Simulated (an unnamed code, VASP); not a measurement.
# Zn (Zinc): VASP beside the unnamed code

Wanted: the spread between two codes on one cell, functional and k mesh. The structure shown comes from an earlier run, which isn't shown and may have moved the atoms alone.

Main program and level: unnamed code; plane waves, with VASP 6.6.1 beside it; PBEsol.

### Step 1. The structure

Symmetry: P6_3/mmc, No. 194, hexagonal system. Conventional cell: a = 2.600 Å, b = 2.600 Å, c = 4.853 Å, α = 90.00°, β = 90.00°, γ = 120.00°. Zn has 12 Zn at 2.60 to 2.85 Å nearest.

### Step 2. The unnamed code: elastic constants, PBEsol

The unnamed code runs on its default PAW (the set named soft_2) files.

Elastic constants are differences of stresses under small strains, so they test the stress and the mesh.

Input file input.yaml:

```yaml
crystal:
  lattice:
    - [2.599846044, 0.0, 0.0]
    - [-1.299923022, 2.25153272, 0.0]
    - [0.0, 0.0, 4.852659885]
  atoms:
    - { symbol: Zn, position: [0.3333333333, 0.6666666667, 0.25] }
    - { symbol: Zn, position: [0.6666666667, 0.3333333333, 0.75] }
kpoints:
  mp_grid: { grid: [27, 27, 12] }
hamiltonian:
  xc: pbesol
scf:
  occupations: { method: methfessel_paxton, width: 0.25 }
output:
  forces: true
  stress: true
  eigenvalues: true
basis:
  ecutwfc: 550.0
elastic:
  mode: relaxed_ion
  stencil: two_point
  amplitude: 0.01
```

Started as:

```console
> dft run input.yaml --threads 4 --pin off --max-ram 16384MiB --backend cpu --events-out ev --progress --plain --runs-dir out
```

Numbers of over 12 decimals in the logs are rounded to 6 here.

The program printed:

```text
Engine: dft, aarch64-unknown-linux-gnu
Pseudopotentials: kind: paw
Pseudopotential: Zn, paw, valence charge 12, recommended cutoff 420 eV (normal), Zn.paw
Functional definition: PBEsol
  exchange = pbesol_x
  correlation = pbesol_c
Crystal: 2 atoms, lattice volume = 28.406 Å³
Basis set: ecut = 550 eV, 835 PW (Γ), exchange–correlation on 48×48×80 points (8 copies of the dense FFT grid, shifted against one another)
Bands: 16, of which v1, the nominal top of the filled ones, is band 12 counted from 1 (11 counted from 0)
Symmetry: 24 space group operations
Space group: P63/mmc (ITA 194), of the structure as read, at distance tolerance 3.1e-5 Å
k-points: 525 of 8748
Non-local potential: Zn, projectors of the file, l = 0: 2, l = 1: 2, l = 2: 3, l = 3: 1
PAW form: soft (Blöchl's): semilocal exchange-correlation on the pseudo side does not see the compensation charge
PAW frozen core: Zn, regenerated for the run's functional, and the local potential with it (the file was generated under x = pbe(κ = 0.804, μ = 0.219515), c = pbe(β = 0.066725))
PAW one-centre angular grid: Zn, 590 points (default); XC on 64 Gauss nodes
Initial density: superposition of atomic densities (neutral atoms: chi_scale 0, normalization atom), corrected by the library's trained network
Initial wavefunctions: pseudopotential atomic-orbital guess
Functional: x = pbesol(κ = 0.804, μ = 0.123457), c = pbesol(β = 0.046)
SCF iter   1: F=—  HF=-6561.817764 eV  |F-HF|=—  |Δ(HF+E_count)|=         —  Δρ=5.22e-3  dr2=4.44e-3  ethr=1.77e-3  ⟨swp⟩=4.9  Hψ=42680  notcnv=0
preconditioner: auto → none  [metal: Δε(μ)=0.009 eV  Ē_g=13.484 eV  σ=0.250 eV  W_gap=0.03  n_scr=4 (ndim 8)  ℏωp=34.1 eV  f_vac=0.000  D(μ)=0.25/eV (n_scr^D=0)  sad-step TF]
SCF iter   2: F=—  HF=-6561.816232 eV  |F-HF|=—  |Δ(HF+E_count)|=   1.53e-3  S|Δr|=    0.00e0  Δρ=1.27e-3  dr2=1.94e-4  ethr=1.85e-5  ⟨swp⟩=2.0  Hψ=18811  notcnv=0
SCF iter   3: F=—  HF=-6561.815876 eV  |F-HF|=—  |Δ(HF+E_count)|=   3.56e-4  S|Δr|=    0.00e0  Δρ=4.37e-4  dr2=4.36e-5  ethr=8.07e-7  ⟨swp⟩=2.0  Hψ=14757  notcnv=0
SCF iter   4: F=—  HF=-6561.815862 eV  |F-HF|=—  |Δ(HF+E_count)|=   1.39e-5  S|Δr|=    0.00e0  Δρ=1.15e-4  dr2=1.30e-6  ethr=1.81e-7  ⟨swp⟩=2.0  Hψ=14316  notcnv=0
SCF iter   5: F=—  HF=-6561.815863 eV  |F-HF|=—  |Δ(HF+E_count)|=   1.63e-6  S|Δr|=    0.00e0  Δρ=4.51e-5  dr2=2.92e-7  ethr=5.43e-9  ⟨swp⟩=2.0  Hψ=14655  notcnv=0
SCF iter   6: F=—  HF=-6561.815863 eV  |F-HF|=—  |Δ(HF+E_count)|=   5.40e-8  S|Δr|=    0.00e0  Δρ=1.20e-5  dr2=1.98e-8  ethr=1.22e-9  ⟨swp⟩=2.5  Hψ=14058  notcnv=0
SCF iter   7: F=—  HF=-6561.815863 eV  |F-HF|=—  |Δ(HF+E_count)|=   3.63e-9  S|Δr|=    0.00e0  Δρ=1.14e-6  dr2=1.65e-10  ethr=8.25e-11  ⟨swp⟩=2.7  Hψ=14963  notcnv=0
SCF iter   8: F=—  HF=-6561.815863 eV  |F-HF|=—  |Δ(HF+E_count)|=  1.82e-12  S|Δr|=    0.00e0  Δρ=6.18e-8  dr2=4.73e-13  ethr=6.88e-13 (applied; sched 1.00e-12)  ⟨swp⟩=2.6  Hψ=15243  notcnv=0
SCF iter   9: F=-6561.815863 eV  HF=-6561.815863 eV  |F-HF|=0.00e0  |Δ(HF+E_count)|=    0.00e0  S|Δr|=    0.00e0  Δρ=3.25e-9  dr2=1.73e-15  ethr=1.00e-12  ⟨swp⟩=5.0  Hψ=34911  notcnv=0
the search or the solves at the SCF's close seem to have found levels that the self-consistency loop had missed (the run counts 1). By its estimate they hold under 1e-12 electrons; where the run keeps them, the occupations were computed again with them
SCF 1 converged in 9 iterations: F = -6561.815863 eV  dr2 = 1.73e-15
  greatest PAW one-centre occupation: 0.981 electrons in one spin orbital (limit 2), on the Zn atom at site 1 (counted from 0), in its partial waves of l = 2
Crystal: 2 atoms, lattice volume = 28.122 Å³
Basis set: ecut = 550 eV, 827 PW (Γ), exchange–correlation on 48×48×80 points (8 copies of the dense FFT grid, shifted against one another)
Symmetry: 8 space group operations
k-points: 1372 of 8748
Initial density: handed on by an earlier stage of this run
Initial wavefunctions: pseudopotential atomic-orbital guess (no wavefunctions were taken with the density)
iter 1 solved again at ethr=5.97e-4 eV; its pass at ethr=3.10e-3 eV (dr2=1.43e-1 eV) is discarded
[...]
preconditioner: auto → none  [metal: Δε(μ)=0.001 eV  Ē_g=13.289 eV  σ=0.250 eV  W_gap=0.00  n_scr=4 (ndim 8)  ℏωp=34.3 eV  f_vac=0.000  D(μ)=0.24/eV (n_scr^D=0)]
[...]
SCF 14 converged in 3 iterations: F = -6561.815376 eV  dr2 = 3.99e-14
[...]
preconditioner: auto → none  [metal: Δε(μ)=0.010 eV  Ē_g=13.545 eV  σ=0.250 eV  W_gap=0.03  n_scr=4 (ndim 8)  ℏωp=34.1 eV  f_vac=0.000  D(μ)=0.25/eV (n_scr^D=0)]
[...]
SCF 15 converged in 9 iterations: F = -6561.815376 eV  dr2 = 8.97e-14
relax step   1: F+E_penalty+E_count = -6561.81537622 eV  Δ(F+E_penalty+E_count) = +0.000e0 eV  max|allowed force component| = 3.032e-4 eV/Å  Δτ_max = 0.0000 Å  (9 SCF iters, accepted)
[...]
SCF iter   1: F=—  HF=-6561.815377 eV  |F-HF|=—  |Δ(HF+E_count)|=         —  Δρ=1.54e-5  dr2=5.81e-8  ethr=2.08e-10  ⟨swp⟩=2.7  Hψ=219716  notcnv=0
SCF iter   2: F=—  HF=-6561.815376 eV  |F-HF|=—  |Δ(HF+E_count)|=   8.09e-7  S|Δr|=    0.00e0  Δρ=5.31e-6  dr2=5.64e-9  ethr=2.08e-10  ⟨swp⟩=2.0  Hψ=63962  notcnv=0
SCF iter   3: F=—  HF=-6561.815376 eV  |F-HF|=—  |Δ(HF+E_count)|=   1.01e-9  S|Δr|=    0.00e0  Δρ=1.10e-6  dr2=1.08e-10  ethr=2.35e-11  ⟨swp⟩=2.3  Hψ=63340  notcnv=0
SCF iter   4: F=—  HF=-6561.815376 eV  |F-HF|=—  |Δ(HF+E_count)|=  8.73e-11  S|Δr|=    0.00e0  Δρ=2.40e-7  dr2=3.94e-11  ethr=4.50e-13 (applied; sched 1.00e-12)  ⟨swp⟩=2.7  Hψ=64273  notcnv=0
SCF iter   5: F=—  HF=-6561.815376 eV  |F-HF|=—  |Δ(HF+E_count)|=  1.27e-11  S|Δr|=    0.00e0  Δρ=3.36e-8  dr2=1.92e-13  ethr=1.64e-13 (applied; sched 1.00e-12)  ⟨swp⟩=2.2  Hψ=62947  notcnv=0
SCF iter   6: F=-6561.815376 eV  HF=-6561.815376 eV  |F-HF|=0.00e0  |Δ(HF+E_count)|=  1.82e-12  S|Δr|=    0.00e0  Δρ=1.04e-8  dr2=2.01e-14  ethr=1.00e-12  ⟨swp⟩=4.8  Hψ=139406  notcnv=0
SCF 16 converged in 6 iterations: F = -6561.815376 eV  dr2 = 2.01e-14
relax step   2: F+E_penalty+E_count = -6561.81537628 eV  Δ(F+E_penalty+E_count) = -6.737e-8 eV  max|allowed force component| = 4.669e-5 eV/Å  Δτ_max = 0.0002 Å  (6 SCF iters, accepted)
iter 1 solved again at ethr=1.00e-12 eV; its pass at ethr=3.10e-3 eV (dr2=2.18e-13 eV) is discarded
SCF iter   1: F=—  HF=-6561.815377 eV  |F-HF|=—  |Δ(HF+E_count)|=         —  Δρ=5.64e-8  dr2=2.64e-13  ethr=1.00e-12  ⟨swp⟩=2.4  Hψ=218295  notcnv=0
SCF iter   2: F=—  HF=-6561.815376 eV  |F-HF|=—  |Δ(HF+E_count)|=   7.90e-7  S|Δr|=    0.00e0  Δρ=3.63e-8  dr2=1.58e-13  ethr=1.10e-15 (applied; sched 1.00e-12)  ⟨swp⟩=3.0  Hψ=89696  notcnv=0
SCF iter   3: F=-6561.815376 eV  HF=-6561.815376 eV  |F-HF|=0.00e0  |Δ(HF+E_count)|=  1.82e-12  S|Δr|=    0.00e0  Δρ=1.96e-8  dr2=3.44e-14  ethr=1.00e-12  ⟨swp⟩=4.4  Hψ=132415  notcnv=0
SCF 17 converged in 3 iterations: F = -6561.815376 eV  dr2 = 3.44e-14
SCF converged after 9 iterations
Stability not checked: this state was not tested for a lower state beside it, because cold or Methfessel-Paxton smearing, or corrected tetrahedra, fill the levels in a way that the test cannot read (fill_not_monotonic; see scf.lower_state_search)
Free energy (F): -6561.815863 eV
Harris-Foulkes:  -6561.815863 eV  (|F-HF|=0.00e0)
Internal energy: -6561.818119 eV  (E = F + TS)
E sigma→0 (E₀):  -6561.816427 eV
Entropy (-TS):   0.002255 eV (1.128 meV/atom)
Fermi energy:    11.942024 eV
--- Per-component energies (eV) ---
  E_band       = 114.625982
  E_kinetic    = 263.529545
  E_local      = -2988.054925  (includes V_loc(G=0)·N_el)
  E_nonlocal   = 1223.113453
  E_hartree    = 1252.274771
  E_xc         = -273.604333
  E_vxc        = -107.860395  (∫ρ·V_xc dr)
  E_paw        = -3574.806235  (= ΣΔE_a)
  E_vpaw       = -780.651355  (= ΣTr[D̂ρ^β])
  E_aug_tail   = 0.000113  (compensation charges beyond the density's cutoff)
  E_ewald      = -2465.865218
  E_core_change = 1.594710  (= ΣΔE_core)
  E_smearing   = 0.002255  (= −TS)
  E_closure    = 0.000000  (closes the sum)
  Σ components = -6561.815863   (vs F -6561.815863, Δ=0.00e0)
--- Forces (eV/Å), atoms counted from 1 ---
  atom   1  Zn     0.00000000    -0.00000000     0.00000000
  atom   2  Zn     0.00000000     0.00000000    -0.00000000
  max |Σ_I F_I| component: 5.55e-17 eV/Å
--- Stress (GPa, compression-positive) ---
        0.007037      -0.000000       0.000000
        0.000000       0.007037       0.000000
        0.000000       0.000000      -0.000746
  P = ⅓ Tr σ = 0.0044 GPa (0.044 kbar)
--- Band table (eV; the first three rows and the last of 525) ---
  k-point 0: bands = [... 8 lower, 4.5508, 4.7826, 4.7826, 7.8962, 8.8954, 25.8633, 29.5487, 30.2652]
  k-point 1: bands = [... 8 lower, 4.5563, 4.7798, 4.7798, 7.2320, 9.6568, 25.0083, 30.3098, 30.3098]
  k-point 2: bands = [... 8 lower, 4.5721, 4.7716, 4.7716, 6.3346, 10.8493, 23.3966, 30.4423, 30.4423]
  k-point 524: bands = [... 8 lower, 4.7703, 4.7703, 12.8762, 12.8762, 13.7724, 13.7724, 14.3865, 14.3865]
--- Elastic constants: 3 strain directions × 2 members + reference (group order 24) ---
  dense FFT box of the reference and of every strained cell: 24×24×40
  strains applied: 11, 33, 23; error gains: componentwise 1.00 (the most a stress slope's error grows in a printed constant), spectral 1.41 (1 for all six strains in a standard setting)
  C = ∂σ_k/∂η_j (tension-positive GPa; Voigt order 11 22 33 23 13 12):
       225.787     45.761     47.010     -0.000      0.000      0.000
        45.761    225.787     47.010     -0.000      0.000      0.000
        47.306     47.306    108.003     -0.000      0.000     -0.000
         0.000     -0.000      0.000     54.581      0.000     -0.000
         0.000     -0.000     -0.000      0.000     54.581     -0.000
         0.000      0.000      0.000     -0.000      0.000     90.013
  reference stress σ⁰ (GPa):     -0.007     -0.007      0.001     -0.000     -0.000      0.000
  C* (energy form; C + prestress term) asymmetry max|C*_kj − C*_jk| = 3.033e-1 GPa — a small one proves nothing (zero by symmetry where the batch's group is 432, −43m or m−3m); a large one is finite-difference/SCF noise where every solve meets its electron count
  moduli (Voigt/Reuss/Hill, GPa): K = 93.30/83.23/88.27   G = 67.80/61.45/64.63   E = 155.85   ν = 0.206
  mechanically stable: yes (min eigenvalue of sym C = 54.58 GPa)
  strain η (Voigt 11):  stress-route row diagonal C_11 = 225.79 GPa, energy-path curvature d²(F+E_count+ΔE)/dδ²/Ω₀ = 226.63 GPa
         δ    σ_11 (GPa)             F (eV)   n_scf  n_hpsi   n_pw
    -1.000e-2      -2.4804       -6561.8137116       3  306566    851   relax 3 steps, max|allowed force component| 4.40e-7 eV/Å
     1.000e-2       2.0353       -6561.8139969       3  307041    862   relax 2 steps, max|allowed force component| 2.43e-5 eV/Å
  strain η (Voigt 33):  stress-route row diagonal C_33 = 108.00 GPa, energy-path curvature d²(F+E_count+ΔE)/dδ²/Ω₀ = 109.05 GPa
         δ    σ_33 (GPa)             F (eV)   n_scf  n_hpsi   n_pw
    -1.000e-2      -1.0760       -6561.8148999       8  189330    855   relax 0 steps, max|allowed force component| 1.48e-16 eV/Å
     1.000e-2       1.0840       -6561.8148932       7  164552    864   relax 0 steps, max|allowed force component| 0.00e0 eV/Å
  strain η (Voigt 23):  stress-route row diagonal C_44 = 54.58 GPa, energy-path curvature d²(F+E_count+ΔE)/dδ²/Ω₀ = 54.93 GPa
         δ    σ_23 (GPa)             F (eV)   n_scf  n_hpsi   n_pw
    -1.000e-2      -0.5458       -6561.8153763       3  515070    858   relax 3 steps, max|allowed force component| 6.04e-6 eV/Å
     1.000e-2       0.5458       -6561.8153763       3  481958    858   relax 2 steps, max|allowed force component| 4.67e-5 eV/Å
```

It took 2.9 min on 4 threads of Arm Neoverse V2, shared host; peak memory 1.6 GiB.

Reading the cycles: dr2 is the Hartree energy of the density residual (eV), the measure of convergence; HF is the Harris–Foulkes estimate of the energy, which meets the free energy F at convergence.

[end of part 1 of 2]

[Lines on the potential files, build, host, timing and source positions are cut from VASP's logs without a mark.]

[Logs are printed without paths, hosts, clocks, repeated set-up lines and the standing remarks that a program may print on its own settings, such as how far it seeks lower states.]

[Hosts, paths, dates, database ids (printed as entryN), source tags and the programs' standing remarks are cut or masked in the printed files.]

[VASP runs that did not converge can be left out without a line of their own.]
